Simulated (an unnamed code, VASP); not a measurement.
# Rb2ZrF6 (P-3m1) in two plane-wave programs, part 2 of 2

Wanted: the spread between two codes on one cell, functional and k mesh. The two relaxations start from unlike cells of this crystal (the structure described is the unnamed code's start), so only their ends are compared.

VASP 6.6.1 and the unnamed code.

So far: The structure; VASP: relaxation of cell and atoms, LDA.

### Step 3. The unnamed code: relaxation of cell and atoms, LDA

Level of this step: the unnamed code beside VASP: Kohn-Sham DFT, plane waves, LDA (unnamed code).

The unnamed code runs on its default PAW (the set named soft_2) files.

Its own start cell and the same functional (in two slightly different forms), mesh and smearing now go to the unnamed code.

Contents of input.yaml:

```yaml
crystal:
  lattice:
    - [6.110472, 0.0, 0.0]
    - [-3.055236, 5.291824, 0.0]
    - [0.0, 0.0, 4.7628572]
  atoms:
    - { symbol: Rb, position: [0.33333333, 0.66666667, 0.69643997] }
    - { symbol: Rb, position: [0.66666667, 0.33333333, 0.30356003] }
    - { symbol: Zr, position: [0.0, 0.0, 0.0] }
    - { symbol: F, position: [0.84032052, 0.15967948, 0.7685411] }
    - { symbol: F, position: [0.84032052, 0.68064104, 0.7685411] }
    - { symbol: F, position: [0.31935896, 0.15967948, 0.7685411] }
    - { symbol: F, position: [0.15967948, 0.84032052, 0.2314589] }
    - { symbol: F, position: [0.15967948, 0.31935896, 0.2314589] }
    - { symbol: F, position: [0.68064104, 0.84032052, 0.2314589] }
basis:
  ecutwfc: 420
  xc_grid: 2
hamiltonian:
  xc: lda
kpoints:
  mp_grid: { grid: [5, 5, 6] }
scf:
  occupations: { method: fermi_dirac, width: 0.01 }
  max_iter: 150
output:
  forces: true
  stress: true
relax:
  f_tol: 0.01
  max_steps: 60
  cell: {}
checkpoint:
  write: "../lda.run"
  compress: false
  write_wavefunctions: false
  write_every: 100000
```

Command:

```console
dft run input.yaml --threads 1 --pin off --max-ram 2355MiB --backend cpu --events-out ev --progress --plain --runs-dir out
```

Numbers of over 12 decimals in the logs are rounded to 6 here.

The log of the run:

```text
Engine: dft, aarch64-unknown-linux-gnu
Pseudopotentials: kind: paw
Pseudopotential: Rb, paw, valence charge 9, recommended cutoff 420 eV (normal), Rb.paw
Pseudopotential: Zr, paw, valence charge 12, recommended cutoff 420 eV (normal), Zr.paw
Pseudopotential: F, paw, valence charge 7, recommended cutoff 420 eV (normal), F.paw
Functional definition: SPW92
  exchange = slater_x
  correlation = pw_c
Crystal: 9 atoms, lattice volume = 154.010 Å³
Basis set: ecut = 420 eV, 2997 PW (Γ), exchange–correlation on 90×90×64 points (8 copies of the dense FFT grid, shifted against one another)
Bands: 45, of which v1, the nominal top of the filled ones, is band 36 counted from 1 (35 counted from 0)
Symmetry: 12 space group operations
Space group: P-3m1 (ITA 164), of the structure as read, at distance tolerance 5.4e-5 Å
k-points: 24 of 150
Non-local potential: Rb, projectors of the file, l = 0: 3, l = 1: 2, l = 2: 2
Non-local potential: Zr, projectors of the file, l = 0: 3, l = 1: 2, l = 2: 2, l = 3: 2
Non-local potential: F, projectors of the file, l = 0: 2, l = 1: 2, l = 2: 1
PAW form: soft (Blöchl's): semilocal exchange-correlation on the pseudo side does not see the compensation charge
PAW frozen core: Rb, regenerated for the run's functional, and the local potential with it (the file was generated under x = pbe(κ = 0.804, μ = 0.219515), c = pbe(β = 0.066725))
PAW frozen core: Zr, regenerated for the run's functional, and the local potential with it (the file was generated under x = pbe(κ = 0.804, μ = 0.219515), c = pbe(β = 0.066725))
PAW frozen core: F, regenerated for the run's functional, and the local potential with it (the file was generated under x = pbe(κ = 0.804, μ = 0.219515), c = pbe(β = 0.066725))
PAW one-centre angular grid: Rb, 110 points (default); XC on 64 Gauss nodes
PAW one-centre angular grid: Zr, 590 points (default); XC on 64 Gauss nodes
PAW one-centre angular grid: F, 110 points (default); XC on 64 Gauss nodes
Initial density: superposition of atomic densities (neutral atoms: chi_scale 0, normalization atom), corrected by the library's trained network
Initial wavefunctions: pseudopotential atomic-orbital guess
Functional: x = slater, c = lda
SCF iter   1: F=—  HF=-15195.626865 eV  |F-HF|=—  |Δ(HF+E_count)|=         —  Δρ=1.75e-2  dr2=3.51e-1  ethr=1.77e-3  ⟨swp⟩=7.1  Hψ=4874  notcnv=0
preconditioner: auto → Resta (q_TF=auto, 2.404 Å⁻¹)  ε∞=3.1  [insulator: Δε(μ)=6.568 eV  Ē_g=17.148 eV  σ=0.010 eV  W_gap=1.00  n_scr=32 (ndim 8)  ℏωp=25.0 eV  f_vac=0.070  D(μ)=0.00/eV (n_scr^D=0)  ε∞_Penn≈3.1]
SCF iter   2: F=—  HF=-15195.541740 eV  |F-HF|=—  |Δ(HF+E_count)|=   8.51e-2  Δρ=6.05e-3  dr2=2.56e-2  ethr=4.87e-4  ⟨swp⟩=2.1  Hψ=2019  notcnv=0  defer=106
SCF iter   3: F=—  HF=-15195.535192 eV  |F-HF|=—  |Δ(HF+E_count)|=   6.55e-3  Δρ=2.01e-3  dr2=3.91e-3  ethr=3.55e-5  ⟨swp⟩=2.3  Hψ=1555  notcnv=0  defer=106
SCF iter   4: F=—  HF=-15195.534186 eV  |F-HF|=—  |Δ(HF+E_count)|=   1.01e-3  Δρ=2.29e-4  dr2=5.40e-5  ethr=5.43e-6  ⟨swp⟩=2.1  Hψ=1506  notcnv=0  defer=106
SCF iter   5: F=—  HF=-15195.534206 eV  |F-HF|=—  |Δ(HF+E_count)|=   2.09e-5  Δρ=3.28e-5  dr2=1.76e-6  ethr=7.50e-8  ⟨swp⟩=2.6  Hψ=1540  notcnv=0  defer=106
SCF iter   6: F=—  HF=-15195.534207 eV  |F-HF|=—  |Δ(HF+E_count)|=   1.58e-7  Δρ=9.03e-6  dr2=1.08e-7  ethr=1.39e-10  ⟨swp⟩=5.0  Hψ=4234  notcnv=0
SCF iter   7: F=-15195.534207 eV  HF=-15195.534207 eV  |F-HF|=1.66e-10  |Δ(HF+E_count)|=   7.90e-8  Δρ=1.64e-6  dr2=4.39e-9  ethr=1.39e-10  ⟨swp⟩=3.9  Hψ=3019  notcnv=0
SCF 1 converged in 7 iterations: F = -15195.534207 eV  dr2 = 4.39e-9
  greatest PAW one-centre occupation: 0.997 electrons in one spin orbital (limit 2), on the Zr atom at site 2 (counted from 0), in its partial waves of l = 0
relax step   1: F+E_penalty+E_count = -15195.53420667 eV  Δ(F+E_penalty+E_count) = +0.000e0 eV  max|allowed force component| = 2.723e-1 eV/Å  Δτ_max = 0.0000 Å  P = -3.720 GPa  Ω = 154.010 Å³  (7 SCF iters, dr2 threshold 1.00e-7 eV, accepted)
[...]
relax step   7: F+E_penalty+E_count = -15195.66866272 eV  Δ(F+E_penalty+E_count) = -9.688e-3 eV  max|allowed force component| = 7.070e-4 eV/Å  Δτ_max = 0.0129 Å  P = +0.002 GPa  Ω = 141.063 Å³  energy of the carried Pulay correction = +7.294e-3 eV  (5 SCF iters, dr2 threshold 5.94e-7 eV, accepted)
[...]
relax step   8: F+E_penalty+E_count = -15195.66230844 eV  Δ(F+E_penalty+E_count) = +6.354e-3 eV  max|allowed force component| = 9.111e-4 eV/Å  Δτ_max = 0.0000 Å  P = -0.055 GPa  Ω = 141.063 Å³  stress off target by 5.74e-2 GPa  SCF on the basis re-selected at this cell (its energy is not comparable with the rows above)  (6 SCF iters)
[...]
relax step   9: F+E_penalty+E_count = -15195.66324000 eV  Δ(F+E_penalty+E_count) = -9.316e-4 eV  max|allowed force component| = 1.280e-4 eV/Å  Δτ_max = 0.0009 Å  P = -0.004 GPa  Ω = 140.865 Å³  energy of the carried Pulay correction = +8.916e-4 eV  (5 SCF iters, dr2 threshold 8.23e-9 eV, accepted)
[...]
relax step  10: F+E_penalty+E_count = -15195.66183998 eV  Δ(F+E_penalty+E_count) = +1.400e-3 eV  max|allowed force component| = 1.395e-4 eV/Å  Δτ_max = 0.0000 Å  P = -0.009 GPa  Ω = 140.865 Å³  stress off target by 1.13e-2 GPa  SCF on the basis re-selected at this cell (its energy is not comparable with the rows above)  (4 SCF iters)
basis re-selected at this cell: Δ(F+E_penalty+E_count) = +1.400e-3 eV, ΔP = -0.005 GPa vs the last step (what re-selecting the basis moved, of the pressure what is left beyond the Pulay correction that the steps carried, after the strain that the cell walked since its last selection, with what the two solves' SCF thresholds leave and, on support functions, any second-order correction that the steps lacked; it is no m [...]
SCF converged after 4 iterations
Free energy (F): -15195.661840 eV
Harris-Foulkes:  -15195.661840 eV  (|F-HF|=7.28e-12)
Internal energy: -15195.661840 eV  (E = F + TS)
E sigma→0 (E₀):  -15195.661840 eV
Fermi energy:    5.727001 eV
--- Per-component energies (eV) ---
  E_band       = -494.185624
  E_kinetic    = 1956.118439
  E_local      = -5562.816949  (includes V_loc(G=0)·N_el)
  E_nonlocal   = 887.588244
  E_hartree    = 1930.595650
  E_xc         = -889.928518
  E_vxc        = -1073.502117  (∫ρ·V_xc dr)
  E_paw        = -9019.518890  (= ΣΔE_a)
  E_vpaw       = -562.776371  (= ΣTr[D̂ρ^β])
  E_aug_tail   = 0.012033  (compensation charges beyond the density's cutoff)
  E_ewald      = -4499.304279
  E_core_change = 1.592430  (= ΣΔE_core)
  E_smearing   = -0.000000  (= −TS)
  E_closure    = -0.000000  (closes the sum)
  Σ components = -15195.661840   (vs F -15195.661840, Δ=0.00e0)
--- Forces (eV/Å), atoms counted from 1 ---
  atom   1  Rb    -0.00000000    -0.00000000     0.00013953
  atom   2  Rb    -0.00000000     0.00000000    -0.00013953
  atom   3  Zr     0.00000000    -0.00000000     0.00000000
  atom   4  F      0.00000211    -0.00000122    -0.00009424
  atom   5  F      0.00000000     0.00000244    -0.00009424
  atom   6  F     -0.00000211    -0.00000122    -0.00009424
  atom   7  F     -0.00000211     0.00000122     0.00009424
  atom   8  F     -0.00000000    -0.00000244     0.00009424
  atom   9  F      0.00000211     0.00000122     0.00009424
  max |Σ_I F_I| component: 4.63e-18 eV/Å
--- Stress (GPa, compression-positive) ---
       -0.007908       0.000000       0.000000
        0.000000      -0.007908      -0.000000
        0.000000      -0.000000      -0.011267
  P = ⅓ Tr σ = -0.0090 GPa (-0.090 kbar)
--- Relaxed structure (7 steps of the walk, 7 accepted, 3 SCFs on fresh bases) ---
  F+E_penalty+E_count = -15195.66183998 eV   max|allowed force component| = 1.395e-4 eV/Å   (the final SCF, on the basis selected at the relaxed cell)
  cell:  # Å, volume = 140.8650 Å³
    - [5.951419, 0, -2.796674180685469e-17]
    - [-2.975709, 5.154080, 1.3983370903427345e-17]
    - [-2.179890478798053e-17, 0, 4.592312]
  atoms:
    - { symbol: Rb, position: [0.333333, 0.666667, 0.704573] }
    - { symbol: Rb, position: [0.666667, 0.333333, 0.295427] }
    - { symbol: Zr, position: [0, -3.0504729008438245e-19, -1.674079894064529e-19] }
    - { symbol: F, position: [0.837459, 0.162541, 0.763877] }
    - { symbol: F, position: [0.837459, 0.674919, 0.763877] }
    - { symbol: F, position: [0.325081, 0.162541, 0.763877] }
    - { symbol: F, position: [0.162541, 0.837459, 0.236123] }
    - { symbol: F, position: [0.162541, 0.325081, 0.236123] }
    - { symbol: F, position: [0.674919, 0.837459, 0.236123] }
```

The job ended after 68 s (1 thread of Arm Neoverse V2, shared host; peak memory 0.45 GiB).

Reading the cycles: dr2 is the Hartree energy of the density residual (eV), the measure of convergence; HF is the Harris–Foulkes estimate of the energy, which meets the free energy F at convergence.

### Step 4. Comparison

Known differences besides the potentials themselves: the two LDA forms differ slightly; the cutoff is 420 eV in the unnamed code and 600 eV in VASP; VASP's log shows a relativistic correction to its local exchange, the unnamed code's none; the unnamed code adds a Pulay correction to the stress that steers its cell, VASP none. Total energies have different zeros and are not compared.

Compared:

```
                                         quantity  unnamed   VASP  difference
                                      volume (Å³)  140.86  140.18     +0.49 %
edge a after relaxation, in the typed setting (Å)   5.951   5.949     +0.05 %
edge c after relaxation, in the typed setting (Å)   4.592   4.575     +0.38 %
```

### Step 5. Outcome

| Property | Result |
| --- | --- |
| difference in volume (relaxation of cell and atoms, LDA) | 0.49 % |

The difference in volume is 0.49 % (relaxation of cell and atoms, LDA), within the 1.2 % picked in this series as the mark of a large difference, as far as the stopping tolerances let one tell. Such differences can come from data sets, numerical settings and the points named under the comparisons, not from the functional's error against experiment.

[Lines on the potential files, build, host, timing and source positions are cut from VASP's logs without a mark.]

[Logs are printed without paths, hosts, clocks, repeated set-up lines and the standing remarks that a program may print on its own settings, such as how far it seeks lower states.]

[Hosts, paths, dates, database ids (printed as entryN), source tags and the programs' standing remarks are cut or masked in the printed files.]

[VASP runs that did not converge can be left out without a line of their own.]
